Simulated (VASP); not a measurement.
# Which magnetic order does FeI2 take?, part 3 of 4

Wanted: the lowest of several collinear orders of FeI2. The start is a cell from a database of measured crystal structures.

VASP 6.6.1, plane waves and PAW; the level of theory is named at each step.

Still holding for the runs below: The magnetic state follows from one typed start and may not be the lowest.

So far. Step 2 (Magnetic order, 3 atoms, start order ferro): The largest moment at the end is 3.65 μB, and the moments of the cell sum to 4.00 μB. Step 3 (Magnetic order, 6 atoms, start order antiferro …): The largest moment at the end is 3.66 μB, and the moments of the cell sum to 0.00 μB.

The database entry behind the starting cell has ideal inner coordinates that were not refined, so it need not match the best structure at ambient conditions.

### Step 4. Spin-orbit coupling, axis [0.0, 0.0, 1.0]

This step: PBEsol, DFT+U (Fe d 4.5 eV), spin-orbit coupling, spin-polarised from an antiferromagnetic start; plane waves and PAW (Fe, I) (VASP 6.6.1).

SAXIS turns the moments; symmetry is off, so that every direction uses the same k-points.

INCAR reads:

```
SYSTEM = FeI2
PREC = Accurate
ENCUT = 350
EDIFF = 1E-07
NELM = 150
ISMEAR = -1
SIGMA = 0.1
LREAL = .FALSE.
ALGO = Normal
GGA = PS
LNONCOLLINEAR = .TRUE.
MAGMOM = 0 0 3.662 0 0 -3.662 0 0 -0.01 0 0 0.01 0 0 0.01 0 0 -0.01
NBANDS = 56
GGA_COMPAT = .FALSE.
LASPH = .TRUE.
LSORBIT = .TRUE.
LORBMOM = .TRUE.
ISYM = -1
LDAU = .TRUE.
LDAUTYPE = 2
LDAUL = 2 -1
LDAUU = 4.5 0
LDAUJ = 0 0
LDAUPRINT = 1
LMAXMIX = 4
LORBIT = 11
LWAVE = .FALSE.
LCHARG = .FALSE.
KPAR = 2
NCORE = 2
AMIX = 0.2
BMIX = 1E-04
AMIX_MAG = 0.8
BMIX_MAG = 1E-04
SAXIS = 0 0 1
ISIF = 0
```

POSCAR reads:

```
FeI2
1.0
    4.0400000000      0.0000000000      0.0000000000
   -4.0400000000      6.9974852626      0.0000000000
    0.0000000000      0.0000000000      6.7500000000
Fe I
2 4
Direct
    0.0000000000      0.0000000000      0.0000000000
    0.0000000000      0.5000000000      0.0000000000
    0.3333333333      0.3333333334      0.2500000000
    0.3333333333      0.8333333333      0.2500000000
    0.6666666667      0.1666666666      0.7500000000
    0.6666666667      0.6666666666      0.7500000000
```

KPOINTS reads:

```
Automatic mesh
0
Gamma
4 2 3
0 0 0
```

PAW data sets: Fe and I (PBE family, release 64).

Command:

```
$ mpirun -np 4 vasp_ncl
```

What it wrote:

```text
[banner, memory and clock lines left out]
running    4 mpi-ranks, on    1 nodes
 distrk:  each k-point on    2 cores,    2 groups
 distr:  one band on    2 cores,    1 groups

 POSCAR found type information on POSCAR FeI
 POSCAR found :  2 types and       6 ions
 [... a notice as in an earlier step ...]

 LDA part: xc-table for (Slater+PW92), standard interpolation
 POSCAR, INCAR and KPOINTS ok, starting setup
 FFT: planning ... GRIDC
 FFT: planning ... GRID_SOFT
 FFT: planning ... GRID
 WAVECAR not read
 entering main loop
       N       E                     dE             d eps       ncg     rms          rms(c)
DAV:   1     0.298210297705E+03    0.29821E+03   -0.13221E+04  2688   0.101E+03
DAV:   2     0.249295678548E+02   -0.27328E+03   -0.26487E+03  2696   0.272E+02
DAV:   3    -0.196156132603E+02   -0.44545E+02   -0.42915E+02  3616   0.115E+02
DAV:   4    -0.223148937308E+02   -0.26993E+01   -0.26750E+01  3416   0.342E+01
DAV:   5    -0.224292576247E+02   -0.11436E+00   -0.11365E+00  3992   0.755E+00    0.190E+01
DAV:   6    -0.200357694675E+02    0.23935E+01   -0.15273E+01  3648   0.811E+01    0.151E+01
DAV:   7    -0.205206776026E+02   -0.48491E+00   -0.41695E+00  3216   0.108E+01    0.119E+01
DAV:   8    -0.214466744632E+02   -0.92600E+00   -0.18218E+00  3920   0.105E+01    0.803E+00
DAV:   9    -0.219661877889E+02   -0.51951E+00   -0.68211E-01  4248   0.873E+00    0.520E+00
DAV:  10    -0.221427382085E+02   -0.17655E+00   -0.29181E-01  4080   0.718E+00    0.146E+00
DAV:  11    -0.222752483374E+02   -0.13251E+00   -0.12270E-01  4136   0.630E+00    0.722E-01
DAV:  12    -0.222871373051E+02   -0.11889E-01   -0.47038E-02  3256   0.167E+00    0.594E-01
DAV:  13    -0.222915654340E+02   -0.44281E-02   -0.43568E-03  3488   0.569E-01    0.450E-01
DAV:  14    -0.223002661276E+02   -0.87007E-02   -0.79154E-03  4072   0.102E+00    0.232E-01
DAV:  15    -0.223027864201E+02   -0.25203E-02   -0.71490E-03  3320   0.691E-01    0.156E-01
DAV:  16    -0.223048355898E+02   -0.20492E-02   -0.18354E-03  3784   0.449E-01    0.938E-02
DAV:  17    -0.223058214485E+02   -0.98586E-03   -0.26357E-03  3192   0.378E-01    0.870E-02
DAV:  18    -0.223065459629E+02   -0.72451E-03   -0.14988E-03  3216   0.285E-01    0.772E-02
DAV:  19    -0.223076975909E+02   -0.11516E-02   -0.11966E-03  3704   0.327E-01    0.725E-02
DAV:  20    -0.223085967486E+02   -0.89916E-03   -0.15043E-03  3448   0.329E-01    0.684E-02
DAV:  21    -0.223092153446E+02   -0.61860E-03   -0.74529E-04  3712   0.241E-01    0.627E-02
DAV:  22    -0.223097913201E+02   -0.57598E-03   -0.80162E-04  3608   0.247E-01    0.611E-02
DAV:  23    -0.223101798324E+02   -0.38851E-03   -0.57236E-04  3560   0.200E-01    0.599E-02
DAV:  24    -0.223105819743E+02   -0.40214E-03   -0.50825E-04  3672   0.198E-01    0.588E-02
DAV:  25    -0.223109412276E+02   -0.35925E-03   -0.45339E-04  3664   0.202E-01    0.581E-02
DAV:  26    -0.223111604186E+02   -0.21919E-03   -0.25068E-04  3696   0.138E-01    0.576E-02
DAV:  27    -0.223114026805E+02   -0.24226E-03   -0.20983E-04  3872   0.144E-01    0.564E-02
DAV:  28    -0.223116531094E+02   -0.25043E-03   -0.24403E-04  3872   0.158E-01    0.564E-02
DAV:  29    -0.223120438838E+02   -0.39077E-03   -0.59124E-04  3824   0.270E-01    0.574E-02
DAV:  30    -0.223125576310E+02   -0.51375E-03   -0.80211E-04  4256   0.349E-01    0.580E-02
[...]
DAV:  87    -0.223244736642E+02   -0.57855E-05   -0.14576E-05  3032   0.288E-02    0.159E-02
DAV:  88    -0.223244736411E+02    0.23114E-07   -0.15435E-05  3896   0.473E-02    0.161E-02
DAV:  89    -0.223244780549E+02   -0.44138E-05   -0.13406E-05  3880   0.409E-02    0.166E-02
DAV:  90    -0.223244767620E+02    0.12929E-05   -0.13641E-05  4216   0.544E-02    0.168E-02
DAV:  91    -0.223244776959E+02   -0.93390E-06   -0.12675E-05  3784   0.449E-02    0.159E-02
DAV:  92    -0.223244782575E+02   -0.56153E-06   -0.45613E-06  3880   0.285E-02    0.169E-02
DAV:  93    -0.223244783029E+02   -0.45454E-07   -0.34452E-06  3536   0.182E-02    0.173E-02
DAV:  94    -0.223244784692E+02   -0.16626E-06   -0.72727E-06  2752   0.207E-02    0.173E-02
DAV:  95    -0.223244778752E+02    0.59399E-06   -0.30357E-06  3592   0.168E-02    0.172E-02
DAV:  96    -0.223244775414E+02    0.33377E-06   -0.81703E-06  3960   0.391E-02    0.171E-02
DAV:  97    -0.223244778828E+02   -0.34142E-06   -0.82660E-07  2728   0.784E-03    0.170E-02
DAV:  98    -0.223244778670E+02    0.15872E-07   -0.11419E-07  1768   0.273E-03
   1 F= -.22324478E+02 E0= -.22324423E+02  d E =-.110271E-03  mag=    -0.0029     0.0017    -0.0001
```

The job ended after 12 min (4 MPI ranks of AMD EPYC 7R43, shared host; peak memory 1.5 GiB; 50 min of CPU time).

From OUTCAR (step 4):

```text
 Found     24 irreducible k-points:

   k-points           NKPTS =     24   k-points in BZ     NKDIM =     24   number of bands    NBANDS=     56

   NELECT =      44.0000    total number of electrons

atom =   1  type =  1  l = 2

 onsite density matrix

spin component  1

  0.9617  0.0000 -0.0000 -0.0109  0.0000      0.0000 -0.0004 -0.0002  0.0000  0.0002
  0.0000  0.9701  0.0002  0.0000 -0.0131      0.0004  0.0000 -0.0000  0.0005  0.0000
 -0.0000  0.0002  0.9552  0.0000 -0.0001      0.0002  0.0000  0.0000  0.0007  0.0000
 -0.0109  0.0000  0.0000  0.9708  0.0000     -0.0000 -0.0005 -0.0007 -0.0000 -0.0003
  0.0000 -0.0131 -0.0001  0.0000  0.9604     -0.0002 -0.0000 -0.0000  0.0003  0.0000

spin component  2

 -0.0002  0.0076  0.0043  0.0000  0.0063     -0.0230 -0.0000 -0.0000 -0.0021 -0.0001
 -0.0063 -0.0001  0.0000 -0.0071  0.0001     -0.0000 -0.0194 -0.0066 -0.0000  0.0051
 -0.0010  0.0000 -0.0001 -0.0124  0.0000     -0.0000  0.0143 -0.0255 -0.0000  0.0051
  0.0000  0.0022  0.0107 -0.0001  0.0021      0.0057 -0.0001 -0.0000 -0.0205 -0.0001
 -0.0019  0.0001  0.0000 -0.0040 -0.0001     -0.0000  0.0093 -0.0001 -0.0000 -0.0087

spin component  3

 -0.0002 -0.0063 -0.0010  0.0000 -0.0019      0.0230  0.0000  0.0000 -0.0057  0.0000
  0.0076 -0.0001  0.0000  0.0022  0.0001      0.0000  0.0194 -0.0143  0.0001 -0.0093
  0.0043  0.0000 -0.0001  0.0107  0.0000      0.0000  0.0066  0.0255  0.0000  0.0001
  0.0000 -0.0071 -0.0124 -0.0001 -0.0040      0.0021  0.0000  0.0000  0.0205  0.0000
  0.0063  0.0001  0.0000  0.0021 -0.0001      0.0001 -0.0051 -0.0051  0.0001  0.0087

spin component  4

  0.1204 -0.0015 -0.0001  0.0549 -0.0023     -0.0000 -0.1432 -0.0134 -0.0003 -0.1979
 -0.0015  0.3555  0.0298 -0.0012  0.3012      0.1432  0.0000  0.0002  0.1583 -0.0003
 -0.0001  0.0298  0.0211  0.0001  0.0299      0.0134 -0.0002 -0.0000  0.0149 -0.0003
  0.0549 -0.0012  0.0001  0.2002 -0.0017      0.0003 -0.1583 -0.0149  0.0000 -0.2183
 -0.0023  0.3012  0.0299 -0.0017  0.5105      0.1979  0.0003  0.0003  0.2183 -0.0000

 occupancies and eigenvectors

  o =  0.0174  v =  0.0000 -0.0097  0.0153 -0.0097 -0.0033  0.0171  0.0653 -0.8057  0.0060  0.0213      0.0000  0.0135 -0.0214 -0.0070  0.0046 -0.0231  0.0473 -0.5845 -0.0066  0.0154
  o =  0.0195  v = -0.0199  0.0000  0.0000 -0.0139 -0.0001 -0.0057 -0.1777 -0.0514 -0.0027 -0.3875      0.0000 -0.0066 -0.0108 -0.0001 -0.0088  0.8182  0.0005  0.0005  0.3813  0.0012
  o =  0.1113  v =  0.0187 -0.0002 -0.0001 -0.0179 -0.0000  0.0020  0.1366  0.0105 -0.0012 -0.3028      0.0000  0.0084 -0.0064  0.0001 -0.0022 -0.4887  0.0057  0.0010  0.8062 -0.0034
  o =  0.1235  v = -0.0012 -0.0025 -0.0012 -0.0119  0.0011 -0.0108 -0.8028 -0.0520  0.0343  0.5058      0.0000 -0.0230 -0.0112  0.0014  0.0098 -0.0704  0.0835  0.0056  0.2832 -0.0515
  o =  0.9327  v = -0.0027  0.0000 -0.0001 -0.0129  0.0000 -0.0042  0.5393  0.0514 -0.0037  0.7058      0.0000  0.0128 -0.0020  0.0000  0.0252  0.2917  0.0020  0.0005  0.3496  0.0019
  o =  0.9517  v =  0.0301 -0.2378 -0.0220  0.0430 -0.3479 -0.0011 -0.0209  0.0089  0.0021 -0.0187      0.0000  0.5096  0.0403  0.0104  0.7461  0.0033 -0.0097  0.0042 -0.0043 -0.0089
  o =  0.9551  v = -0.8299 -0.0084 -0.0053 -0.5508 -0.0124  0.0001  0.0052  0.0100  0.0001 -0.0044      0.0000  0.0170 -0.0646  0.0006  0.0485 -0.0248 -0.0004  0.0000 -0.0112 -0.0004
  o =  0.9561  v = -0.0546 -0.0042  0.0651 -0.0393 -0.0054  0.0002 -0.0054 -0.0270  0.0008  0.0022      0.0000 -0.0310  0.9942 -0.0001 -0.0297  0.0030  0.0004  0.0017  0.0124 -0.0001
  o =  0.9788  v = -0.5536  0.0033  0.0004  0.8307 -0.0020  0.0001  0.0012 -0.0096 -0.0001  0.0049      0.0000  0.0262  0.0014 -0.0002 -0.0430 -0.0100  0.0001 -0.0000  0.0266 -0.0000
  o =  0.9799  v = -0.0139 -0.1268 -0.0013  0.0459  0.0870 -0.0006  0.0199 -0.0095 -0.0002 -0.0167      0.0000 -0.8152 -0.0079 -0.0040  0.5555 -0.0042 -0.0030  0.0014 -0.0007  0.0025

atom =   2  type =  1  l = 2

 onsite density matrix

spin component  1

  0.1203  0.0026  0.0001  0.0548  0.0041     -0.0000  0.1431  0.0134 -0.0006  0.1978
  0.0026  0.3554  0.0298  0.0021  0.3013     -0.1431  0.0000  0.0004 -0.1582 -0.0006
  0.0001  0.0298  0.0211 -0.0001  0.0300     -0.0134 -0.0004 -0.0000 -0.0149 -0.0005
  0.0548  0.0021 -0.0001  0.2001  0.0029      0.0006  0.1582  0.0149  0.0000  0.2182
  0.0041  0.3013  0.0300  0.0029  0.5107     -0.1978  0.0006  0.0005 -0.2182 -0.0000

spin component  2

 -0.0002  0.0062  0.0010 -0.0000  0.0019      0.0229 -0.0000 -0.0000 -0.0056 -0.0000
 -0.0076 -0.0001  0.0000 -0.0022  0.0001     -0.0001  0.0193 -0.0143 -0.0001 -0.0093
 -0.0043  0.0000 -0.0002 -0.0107  0.0000     -0.0000  0.0066  0.0253 -0.0000  0.0001
  0.0001  0.0071  0.0124 -0.0001  0.0039      0.0021 -0.0000 -0.0000  0.0203 -0.0001
 -0.0063  0.0001  0.0001 -0.0021 -0.0001     -0.0002 -0.0050 -0.0051 -0.0002  0.0086

spin component  3

 -0.0002 -0.0076 -0.0043  0.0001 -0.0063     -0.0229  0.0001  0.0000 -0.0021  0.0002
  0.0062 -0.0001  0.0000  0.0071  0.0001      0.0000 -0.0193 -0.0066  0.0000  0.0050
  0.0010  0.0000 -0.0002  0.0124  0.0001      0.0000  0.0143 -0.0253  0.0000  0.0051
 -0.0000 -0.0022 -0.0107 -0.0001 -0.0021      0.0056  0.0001  0.0000 -0.0203  0.0002
  0.0019  0.0001  0.0000  0.0039 -0.0001      0.0000  0.0093 -0.0001  0.0001 -0.0086

spin component  4

[...]
o =  0.9788  v = -0.0099 -0.0001 -0.0001  0.0263  0.0002  0.0097 -0.0247 -0.0013 -0.0150  0.0419      0.0000  0.0012 -0.0096 -0.0003  0.0048  0.5535  0.0068  0.0003 -0.8307 -0.0049
  o =  0.9799  v =  0.0042 -0.0001  0.0001  0.0008  0.0002  0.0041 -0.8249 -0.0080 -0.0057  0.5624      0.0000 -0.0199  0.0096 -0.0003  0.0169 -0.0128  0.0112  0.0001  0.0446 -0.0085

 E-fermi :   4.2419

 k-point     1 :       0.0000    0.0000    0.0000
  band No.  band energies     occupation
    ...
     40       3.1919      0.99997
     41       3.2836      0.99993
     42       3.2840      0.99993
     43       3.3339      0.99989
     44       3.3343      0.99989
     45       5.3570      0.00001
     46       5.3573      0.00001
     47       5.5719      0.00000
     48       5.5720      0.00000
     49       5.8890      0.00000
    ...

 k-point     2 :       0.2500    0.0000    0.0000
  band No.  band energies     occupation
    ...
     40       2.2857      1.00000
     41       2.6043      1.00000
     42       2.6047      1.00000
     43       3.1312      0.99998
     44       3.1320      0.99998
     45       5.3494      0.00002
     46       5.3521      0.00002
     47       5.6105      0.00000
     48       5.6121      0.00000
     49       6.0144      0.00000
    ...

 k-point     3 :       0.5000    0.0000    0.0000
  band No.  band energies     occupation
    ...
     40       1.9050      1.00000
     41       2.5836      1.00000
     42       2.5842      1.00000
     43       3.0484      0.99999
     44       3.0497      0.99999
     45       5.1600      0.00010
     46       5.1603      0.00010
     47       5.5666      0.00000
     48       5.5669      0.00000
     49       5.9386      0.00000
    ...

 k-point     4 :      -0.2500    0.0000    0.0000
  band No.  band energies     occupation
    ...
     40       2.2858      1.00000
     41       2.6042      1.00000
     42       2.6046      1.00000
     43       3.1313      0.99998
     44       3.1320      0.99998
     45       5.3494      0.00002
     46       5.3521      0.00002
     47       5.6105      0.00000
     48       5.6121      0.00000
     49       6.0144      0.00000
    ...

 POSITION                                       TOTAL-FORCE (eV/Angst)
 -----------------------------------------------------------------------------------
      0.00000      0.00000      0.00000         0.000007     -0.000016     -0.000000
     -2.02000      3.49874      0.00000        -0.000034      0.000042     -0.000032
     -0.00000      2.33250      1.68750         0.000521      0.000088     -0.470678
     -2.02000      5.83124      1.68750        -0.000364      0.000058     -0.470506
      2.02000      1.16625      5.06250         0.000392     -0.000066      0.470536
      0.00000      4.66499      5.06250        -0.000522     -0.000107      0.470681
 -----------------------------------------------------------------------------------
    total drift:                               -0.000002      0.000001      0.000006

  FREE ENERGIE OF THE ION-ELECTRON SYSTEM (eV)
  ---------------------------------------------------
  free  energy   TOTEN  =       -22.3244778670 eV

  energy  without entropy=      -22.3243675958  energy(sigma->0) =      -22.32442273

 orbital moment (x)

 # of ion     p       d       tot
 ----------------------------------------
  1         0.000  -0.001  -0.001
  2         0.000  -0.001  -0.001
  3         0.000   0.000   0.000
  4         0.000   0.000   0.000
  5         0.000   0.000   0.000
  6         0.000   0.000   0.000
 ----------------------------------------
            0.000  -0.002  -0.002

 orbital moment (y)

 # of ion     p       d       tot
 ----------------------------------------
  1         0.000  -0.095  -0.095
  2        -0.000   0.095   0.095
  3         0.000   0.000   0.000
  4        -0.000  -0.000  -0.000
  5        -0.000  -0.000  -0.000
  6         0.000   0.000   0.000
 ----------------------------------------
            0.000   0.000   0.000

 orbital moment (z)

 # of ion     p       d       tot
 ----------------------------------------
  1        -0.000   0.474   0.474
  2         0.000  -0.474  -0.473
  3        -0.004  -0.000  -0.005
  4         0.004   0.000   0.005
  5         0.004   0.000   0.005
  6        -0.004  -0.000  -0.005
 ----------------------------------------
            0.000   0.000   0.000

 Spin-Orbit-Coupling matrix elements
 Ion:    1  E_soc:     -0.0222324
 Ion:    2  E_soc:     -0.0222268
 Ion:    3  E_soc:     -0.2658816
 Ion:    4  E_soc:     -0.2658818
 Ion:    5  E_soc:     -0.2658819
 Ion:    6  E_soc:     -0.2658815

 total charge
# of ion       s       p       d       tot
------------------------------------------
    1        0.292   0.264   6.010   6.565
    2        0.292   0.264   6.010   6.565
    3        1.509   2.773   0.019   4.301
    4        1.509   2.773   0.019   4.301
    5        1.509   2.773   0.019   4.301
    6        1.509   2.773   0.019   4.301
--------------------------------------------------
tot          6.619  11.620  12.093  30.332

 magnetization (x)
# of ion       s       p       d       tot
------------------------------------------
    1       -0.000  -0.000  -0.001  -0.001
    2       -0.000  -0.000  -0.001  -0.002
    3        0.000  -0.000  -0.000  -0.000
    4        0.000  -0.000  -0.000  -0.000
    5        0.000  -0.000  -0.000  -0.000
    6        0.000  -0.000   0.000  -0.000
--------------------------------------------------
tot         -0.000  -0.000  -0.003  -0.003

 magnetization (y)
# of ion       s       p       d       tot
------------------------------------------
    1        0.002   0.001   0.193   0.196
    2       -0.002  -0.001  -0.192  -0.195
    3       -0.000  -0.001   0.000  -0.001
    4        0.000   0.001  -0.000   0.001
    5        0.000   0.001  -0.000   0.001
    6       -0.000  -0.001   0.000  -0.001
--------------------------------------------------
tot          0.000   0.000   0.001   0.002

 magnetization (z)
# of ion       s       p       d       tot
------------------------------------------
    1        0.030   0.020   3.606   3.656
    2       -0.030  -0.020  -3.607  -3.656
    3       -0.002  -0.017  -0.000  -0.019
    4        0.002   0.017   0.000   0.019
    5        0.002   0.017   0.000   0.019
    6       -0.002  -0.017  -0.000  -0.019
--------------------------------------------------
tot         -0.000  -0.000  -0.000  -0.000

[... 4 parts as in an earlier step ...]

[... 4 further parts left out ...]
```

A gap read on the k-mesh alone can miss the band edges.

Numbers from this step:

```yaml
electronic_cycles: 98
free_energy_toten: -22.32 eV
energy_at_zero_smearing: -22.32 eV
fermi_energy: 4.242 eV
moment_of_the_cell_from_the_last_line_of_the_log: -0.002879, 0.001660, -8.64e-5 μB
gap_on_the_k_mesh: 1.826 eV
least_direct_gap_on_the_k_mesh: 2.023 eV
```

Orbital moment by atom:

```csv
atom,x (μB),y (μB),z (μB),size
Fe1,-0.001,-0.095,0.474,0.483
Fe2,-0.001,0.095,-0.473,0.482
I3,0.000,0.000,-0.005,0.005
I4,0.000,0.000,0.005,0.005
I5,0.000,0.000,0.005,0.005
I6,0.000,0.000,-0.005,0.005
```

On-site spin-orbit energy by atom:

```csv
atom,on-site spin-orbit energy (eV)
Fe1,-0.022
Fe2,-0.022
I3,-0.266
I4,-0.266
I5,-0.266
I6,-0.266
```

Force by atom:

```csv
atom,x (eV/Å),y (eV/Å),z (eV/Å),size
Fe1,0.000,0.000,0.000,0.000
Fe2,0.000,0.000,0.000,0.000
I3,0.001,0.000,-0.471,0.471
I4,0.000,0.000,-0.471,0.471
I5,0.000,0.000,0.471,0.471
I6,-0.001,0.000,0.471,0.471
```

Spin moments are printed in the frame of SAXIS, so no table in Cartesian axes is made from them.

Energy at zero smearing: -22.32442 eV.

(Continued in part 4 of 4.)

[Lines on the potential files, build, host, timing and source positions are cut from VASP's logs without a mark.]

[Logs are printed without paths, hosts, clocks, repeated set-up lines and the standing remarks that a program may print on its own settings, such as how far it seeks lower states.]

[Hosts, paths, dates, database ids (printed as entryN), source tags and the programs' standing remarks are cut or masked in the printed files.]

[Runs that stopped without an error message from VASP are left out.]

[In band tables of VASP the shares of atoms and orbitals are scaled to a sum of 1 inside the atoms' spheres.]
